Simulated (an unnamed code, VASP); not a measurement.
# Cs2CoAgF6 in two plane-wave programs, part 2 of 2

One calculation is typed for both programs; each brings its own data sets. How far apart do they land? The cell is taken from a series of runs on this material, whose earlier steps may have relaxed, scaled, displaced or heated it; both programs get it as it stands.

VASP 6.6.1 and the unnamed code.

So far: Starting point; the unnamed code: single point, HSE06.

## (3) VASP: single point, HSE06

Level of this step: HSE06, no spin polarisation; plane waves and PAW (Cs_sv, Co, Ag, F) (VASP).

The same cell, functional and mesh now go to VASP, with its own data sets.

Lines of VASP's logs that name or quote its potential files are left out.

The run reads the wave functions of an earlier VASP run, which isn't shown here.

INCAR

```
SYSTEM = Cs2CoAgF6
PREC = Accurate
ENCUT = 520
EDIFF = 1E-06
NELM = 100
ISMEAR = 0
SIGMA = 0.01
LREAL = .FALSE.
ALGO = Normal
LHFCALC = .TRUE.
AEXX = 0.25
GGA = PE
HFSCREEN = 0.208
LASPH = .TRUE.
NBANDS = 50
PRECFOCK = Fast
LORBIT = 11
LWAVE = .FALSE.
LCHARG = .FALSE.
KPAR = 8
NCORE = 2
ISIF = 2
```

POSCAR

```
Cs2CoAgF6
1.0
    0.0000000000      4.2940504911      4.2940504911
    4.2940504911      0.0000000000      4.2940504911
    4.2940504911      4.2940504911      0.0000000000
Cs Co Ag F
2 1 1 6
Direct
    0.2500000000      0.2500000000      0.2500000000
    0.7500000000      0.7500000000      0.7500000000
    0.0000000000      0.0000000000      0.0000000000
    0.5000000000      0.5000000000      0.5000000000
    0.2191786210      0.2191786210      0.7808213790
    0.2191786210      0.7808213790      0.7808213790
    0.7808213790      0.7808213790      0.2191786210
    0.2191786210      0.7808213790      0.2191786210
    0.7808213790      0.2191786210      0.7808213790
    0.7808213790      0.2191786210      0.2191786210
```

KPOINTS

```
Automatic mesh
0
Gamma
4 4 4
0 0 0
```

The projector-augmented-wave data sets are Cs_sv, Co, Ag and F (PBE family, release 64).

The run is started by

```sh
mpirun -np 16 vasp_std
```

Numbers of over 12 decimals in the logs are rounded to 6 here.

Log:

```text
[banner, memory and clock lines left out]
running   16 mpi-ranks, on    1 nodes
 distrk:  each k-point on    2 cores,    8 groups
 distr:  one band on    2 cores,    1 groups

 POSCAR found type information on POSCAR CsCoAgF
 POSCAR found :  4 types and      10 ions
 LDA part: xc-table for (Slater+PW92), standard interpolation
 found WAVECAR, reading the header
 POSCAR, INCAR and KPOINTS ok, starting setup
 FFT: planning ... GRIDC
 FFT: planning ... GRID_SOFT
 FFT: planning ... GRID
 reading WAVECAR
 the WAVECAR file was read successfully
 initial charge from wavefunction
 entering main loop
       N       E                     dE             d eps       ncg     rms          rms(c)
DAV:   1    -0.565608305478E+02   -0.56561E+02   -0.22249E+00   978   0.167E+01    0.424E+00
DAV:   2    -0.563742407106E+02    0.18659E+00   -0.11189E+00  1010   0.177E+01    0.379E+00
DAV:   3    -0.564129811821E+02   -0.38740E-01   -0.28944E-01  1064   0.518E+00    0.193E+00
DAV:   4    -0.564094676279E+02    0.35136E-02   -0.24167E-02   922   0.355E+00    0.990E-01
DAV:   5    -0.564085800235E+02    0.88760E-03   -0.91673E-03  1084   0.188E+00    0.717E-01
DAV:   6    -0.564087319815E+02   -0.15196E-03   -0.14210E-03  1058   0.237E-01    0.420E-01
DAV:   7    -0.564086250290E+02    0.10695E-03   -0.35653E-04  1022   0.426E-01    0.220E-01
DAV:   8    -0.564086187662E+02    0.62628E-05   -0.43048E-05  1178   0.992E-02    0.136E-01
DAV:   9    -0.564086169036E+02    0.18627E-05   -0.10464E-05  1166   0.470E-02    0.816E-02
DAV:  10    -0.564086174369E+02   -0.53329E-06   -0.55177E-06   796   0.382E-02
   1 F= -.56408617E+02 E0= -.56408617E+02  d E =-.509967E-14
```

From OUTCAR (step 3):

```text
ion  position               nearest neighbor table
   1  0.250  0.250  0.250-
   2  0.750  0.750  0.750-
   3  0.000  0.000  0.000-   5 1.88   6 1.88   7 1.88   8 1.88   9 1.88  10 1.88
   4  0.500  0.500  0.500-   5 2.41   6 2.41   7 2.41   8 2.41   9 2.41  10 2.41
   5  0.219  0.219  0.781-   3 1.88   4 2.41
   6  0.219  0.781  0.781-   3 1.88   4 2.41
   7  0.781  0.781  0.219-   3 1.88   4 2.41
   8  0.219  0.781  0.219-   3 1.88   4 2.41
   9  0.781  0.219  0.781-   3 1.88   4 2.41
  10  0.781  0.219  0.219-   3 1.88   4 2.41

  LATTYP: Found a face centered cubic cell.
 ALAT       =     8.5881009822

 Subroutine GETGRP returns: Found 48 space group operations
 (whereof 48 operations were pure point group operations)

The static configuration has the point symmetry O_h .

 Found      8 irreducible k-points:

   k-points           NKPTS =      8   k-points in BZ     NKDIM =     64   number of bands    NBANDS=     50

   dimension x,y,z NGX =    48 NGY =   48 NGZ =   48
   dimension x,y,z NGXF=    96 NGYF=   96 NGZF=   96

   ENCUT  =  520.0 eV  38.22 Ry    6.18 a.u.  11.29 11.29 11.29*2*pi/ulx,y,z

   NELECT =      80.0000    total number of electrons

 k-points in reciprocal lattice and weights: Automatic mesh
   0.00000000  0.00000000  0.00000000       0.016
   0.25000000  0.00000000  0.00000000       0.125
   0.50000000  0.00000000  0.00000000       0.062
   0.25000000  0.25000000  0.00000000       0.094
   0.50000000  0.25000000  0.00000000       0.375
  -0.25000000  0.25000000  0.00000000       0.188
   0.50000000  0.50000000  0.00000000       0.047
  -0.25000000  0.50000000  0.25000000       0.094

  exchange ACFDT corr.  =         0.00000000  see jH, gK, PRB 81, 115126

 average (electrostatic) potential at core
       1 -42.2242       2 -42.2242       3 -82.0256       4 -68.3733       5 -69.5173
       6 -69.5173       7 -69.5173       8 -69.5173       9 -69.5173      10 -69.5173

 E-fermi :  -0.2247

 k-point     1 :       0.0000    0.0000    0.0000
  band No.  band energies     occupation
    ...
     36      -0.8722      2.00000
     37      -0.8722      2.00000
     38      -0.8722      2.00000
     39      -0.7575      2.00000
     40      -0.7575      2.00000
     41       4.2454      0.00000
     42       4.2456      0.00000
     43       5.7329      0.00000
     44       8.5809      0.00000
     45       8.5809      0.00000
    ...

 k-point     2 :       0.2500    0.0000    0.0000
  band No.  band energies     occupation
    ...
     36      -0.9815      2.00000
     37      -0.9724      2.00000
     38      -0.9724      2.00000
     39      -0.5080      2.00000
     40      -0.5079      2.00000
     41       4.0594      0.00000
     42       4.0595      0.00000
     43       6.2913      0.00000
     44       9.0083      0.00000
     45       9.0905      0.00000
    ...

 k-point     3 :       0.5000    0.0000    0.0000
  band No.  band energies     occupation
    ...
     36      -1.1785      2.00000
     37      -1.1784      2.00000
     38      -1.1784      2.00000
     39      -0.2754      2.00000
     40      -0.2754      2.00000
     41       3.8758      0.00000
     42       3.8759      0.00000
     43       6.8069      0.00000
     44       9.5354      0.00000
     45       9.8087      0.00000
    ...

  Total        1.8421324      1.8421324      1.8421324      0.0000000     -0.0000000      0.0000000
  in kB       18.6380291     18.6380291     18.6380291      0.0000000     -0.0000000      0.0000000
  external PRESSURE =      18.6380291 kB  Pullay stress =       0.0000000 kB

  energy-cutoff  :      520.00
  volume of cell :      158.35
      direct lattice vectors                 reciprocal lattice vectors
     0.000000000  4.294050491  4.294050491    -0.116440177  0.116440177  0.116440177
     4.294050491  0.000000000  4.294050491     0.116440177 -0.116440177  0.116440177
     4.294050491  4.294050491  0.000000000     0.116440177  0.116440177 -0.116440177

 POSITION                                       TOTAL-FORCE (eV/Angst)
 -----------------------------------------------------------------------------------
      2.14703      2.14703      2.14703        -0.000000     -0.000000     -0.000000
      6.44108      6.44108      6.44108         0.000000      0.000000     -0.000000
      0.00000      0.00000      0.00000         0.000000      0.000000      0.000000
      4.29405      4.29405      4.29405        -0.000000      0.000000      0.000000
      4.29405      4.29405      1.88233         0.000000      0.000000     -0.610012
      6.70577      4.29405      4.29405         0.610012      0.000000      0.000000
      4.29405      4.29405      6.70577         0.000000      0.000000      0.610012
      4.29405      1.88233      4.29405         0.000000     -0.610012      0.000000
      4.29405      6.70577      4.29405         0.000000      0.610012      0.000000
      1.88233      4.29405      4.29405        -0.610012      0.000000      0.000000
 -----------------------------------------------------------------------------------
    total drift:                                0.000001      0.000002      0.000002

  FREE ENERGIE OF THE ION-ELECTRON SYSTEM (eV)
  ---------------------------------------------------
  free  energy   TOTEN  =       -56.4086174369 eV

  energy  without entropy=      -56.4086174369  energy(sigma->0) =      -56.40861744

 total charge
# of ion       s       p       d       tot
------------------------------------------
    1        2.143   4.768   0.030   6.941
    2        2.143   4.768   0.030   6.941
    3        0.367   0.585   7.057   8.009
    4        0.109   0.100   9.479   9.688
    5        1.744   4.380   0.000   6.125
    6        1.744   4.380   0.000   6.125
    7        1.744   4.380   0.000   6.125
    8        1.744   4.380   0.000   6.125
    9        1.744   4.380   0.000   6.125
   10        1.744   4.380   0.000   6.125
--------------------------------------------------
tot         15.228  36.503  16.597  68.329

[... 3 further parts left out ...]
```

This run has no spin polarisation, so a moment on Co, if there is one, isn't seen.

## (4) Comparison

Known differences besides the potentials themselves: exact exchange at q = 0 is treated differently, which shows on coarse meshes; VASP keeps PBE cores, the unnamed code makes them for the functional; fixed occupations in the unnamed code, narrow Gaussian smearing in VASP; the data sets hold 96 valence electrons in the unnamed code (on its PAW soft_1 files) and 80 in VASP; the cutoff is 420 eV in the unnamed code and 520 eV in VASP; VASP takes a coarser grid for exact exchange (PRECFOCK = Fast). Total energies have different zeros and are not compared.

Both answers:

```csv
quantity,unnamed code,VASP,difference
gap on the k mesh (eV),3.822,3.633,+0.189
```

A gap on the mesh is an upper bound, since the band edges may lie between its points.

## (5) What came out

```yaml
difference_in_gap_on_the_k_mesh_single_point_hse06: 0.19 eV
```

**Reading.** The difference in gap on the k mesh is 0.19 eV (single point, HSE06), beyond the 0.08 eV picked in this series as the mark of a large difference. The data sets hold unlike numbers of valence electrons (96 in the unnamed code and 80 in VASP), so part of the differences may come from the potentials. What causes the difference of the single point, HSE06 pair stays open here. Such differences can come from data sets, numerical settings and the points named under the comparisons, not from the functional's error against experiment.

[Lines on the potential files, build, host, timing and source positions are cut from VASP's logs without a mark.]

[Logs are printed without paths, hosts, clocks, repeated set-up lines and the standing remarks that a program may print on its own settings, such as how far it seeks lower states.]

[Hosts, paths, dates, database ids (printed as entryN), source tags and the programs' standing remarks are cut or masked in the printed files.]

[VASP runs that did not converge can be left out without a line of their own.]
